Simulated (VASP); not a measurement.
# W: equation of state in the RPA

W, Im-3m (no. 229), 1 atom in the cell. PBE, RPA total energies; PAW potentials W_sv_GW (PBE set).

k mesh of the exchange step: 6 × 6 × 6; Volumes (share of the given one): 0.92, 0.96, 1, 1.04, 1.08.

## Input

INCAR.step1:
```
ISMEAR = 0
SIGMA = 0.1
EDIFF = 1E-8
PREC = Accurate
LASPH = True
LREAL = False
LCHARG = False
ENCUT = 400
GGA = PE
LWAVE = True
ALGO = Normal
KPAR = 8
```

INCAR.step2:
```
ISMEAR = 0
SIGMA = 0.1
EDIFF = 1E-8
PREC = Accurate
LASPH = True
LREAL = False
LCHARG = False
ENCUT = 400
GGA = PE
ALGO = Eigenval
NELM = 1
LWAVE = False
PRECFOCK = Fast
LHFCALC = True
AEXX = 1.0
ALDAC = 0.0
AGGAC = 0.0
KPAR = 8
```

INCAR.step3:
```
ISMEAR = 0
SIGMA = 0.1
EDIFF = 1E-8
PREC = Accurate
LASPH = True
LREAL = False
LCHARG = False
ENCUT = 400
GGA = PE
ALGO = ACFDT
NOMEGA = 16
LWAVE = False
PRECFOCK = Fast
```

KPOINTS:
```
k-points
0
Gamma
  6 6 6
```

POSCAR.step1:
```
W
1.0
   -1.5389710662      1.5389710662      1.5389710662
    1.5389710662     -1.5389710662      1.5389710662
    1.5389710662      1.5389710662     -1.5389710662
W
1
Direct
    0.0000000000      0.0000000000      0.0000000000
```

POSCAR.step4:
```
W
1.0
   -1.5609593379      1.5609593379      1.5609593379
    1.5609593379     -1.5609593379      1.5609593379
    1.5609593379      1.5609593379     -1.5609593379
W
1
Direct
    0.0000000000      0.0000000000      0.0000000000
```

POSCAR.step7:
```
W
1.0
   -1.5823450000      1.5823450000      1.5823450000
    1.5823450000     -1.5823450000      1.5823450000
    1.5823450000      1.5823450000     -1.5823450000
W
1
Direct
    0.0000000000      0.0000000000      0.0000000000
```

POSCAR.step10:
```
W
1.0
   -1.6031677168      1.6031677168      1.6031677168
    1.6031677168     -1.6031677168      1.6031677168
    1.6031677168      1.6031677168     -1.6031677168
W
1
Direct
    0.0000000000      0.0000000000      0.0000000000
```

POSCAR.step13:
```
W
1.0
   -1.6234631336      1.6234631336      1.6234631336
    1.6234631336     -1.6234631336      1.6234631336
    1.6234631336      1.6234631336     -1.6234631336
W
1
Direct
    0.0000000000      0.0000000000      0.0000000000
```

Commands:
```
cat potpaw_PBE.64/W_sv_GW/POTCAR > POTCAR
cp INCAR.step1 INCAR
cp POSCAR.step1 POSCAR
mpirun -np 8 vasp_std > vasp.out
cp INCAR.step2 INCAR
mpirun -np 8 vasp_std > vasp.out
rm WAVECAR CHG
cp INCAR.step3 INCAR
mpirun -np 8 vasp_std > vasp.out
rm WAVECAR CHG
cp INCAR.step1 INCAR
cp POSCAR.step4 POSCAR
mpirun -np 8 vasp_std > vasp.out
cp INCAR.step2 INCAR
mpirun -np 8 vasp_std > vasp.out
rm WAVECAR CHG
cp INCAR.step3 INCAR
mpirun -np 8 vasp_std > vasp.out
rm WAVECAR CHG
cp INCAR.step1 INCAR
cp POSCAR.step7 POSCAR
mpirun -np 8 vasp_std > vasp.out
cp INCAR.step2 INCAR
mpirun -np 8 vasp_std > vasp.out
rm WAVECAR CHG
cp INCAR.step3 INCAR
mpirun -np 8 vasp_std > vasp.out
rm WAVECAR CHG
cp INCAR.step1 INCAR
cp POSCAR.step10 POSCAR
mpirun -np 8 vasp_std > vasp.out
cp INCAR.step2 INCAR
mpirun -np 8 vasp_std > vasp.out
rm WAVECAR CHG
cp INCAR.step3 INCAR
mpirun -np 8 vasp_std > vasp.out
rm WAVECAR CHG
cp INCAR.step1 INCAR
cp POSCAR.step13 POSCAR
mpirun -np 8 vasp_std > vasp.out
cp INCAR.step2 INCAR
mpirun -np 8 vasp_std > vasp.out
rm WAVECAR CHG
cp INCAR.step3 INCAR
mpirun -np 8 vasp_std > vasp.out
```

## Result

- RPA volume at rest (Å³/atom): 15.64
- RPA bulk modulus (GPa): 336
- PBE volume at rest (Å³/atom): 16.03
- PBE bulk modulus (GPa): 307
- Exact exchange without correlation: volume at rest (Å³/atom): 15.65
- Exact exchange without correlation: bulk modulus (GPa): 369

Energy against volume (meV/atom, each curve from its lowest point):

| Volume (Å³/atom) | PBE | Exact exchange, no correlation | RPA total |
|---|---|---|---|
| 14.58 | 147.2 | 92.3 | 84.9 |
| 15.21 | 41.7 | 12.2 | 12.4 |
| 15.85 | 0 | 0 | 0 |
| 16.48 | 9.4 | 44 | 42.5 |
| 17.11 | 60.5 | 133.2 | 120.4 |

VASP 6.6.1 took 896 s on 8 cores (AMD EPYC 7R43 (Zen 3)), a shared host.
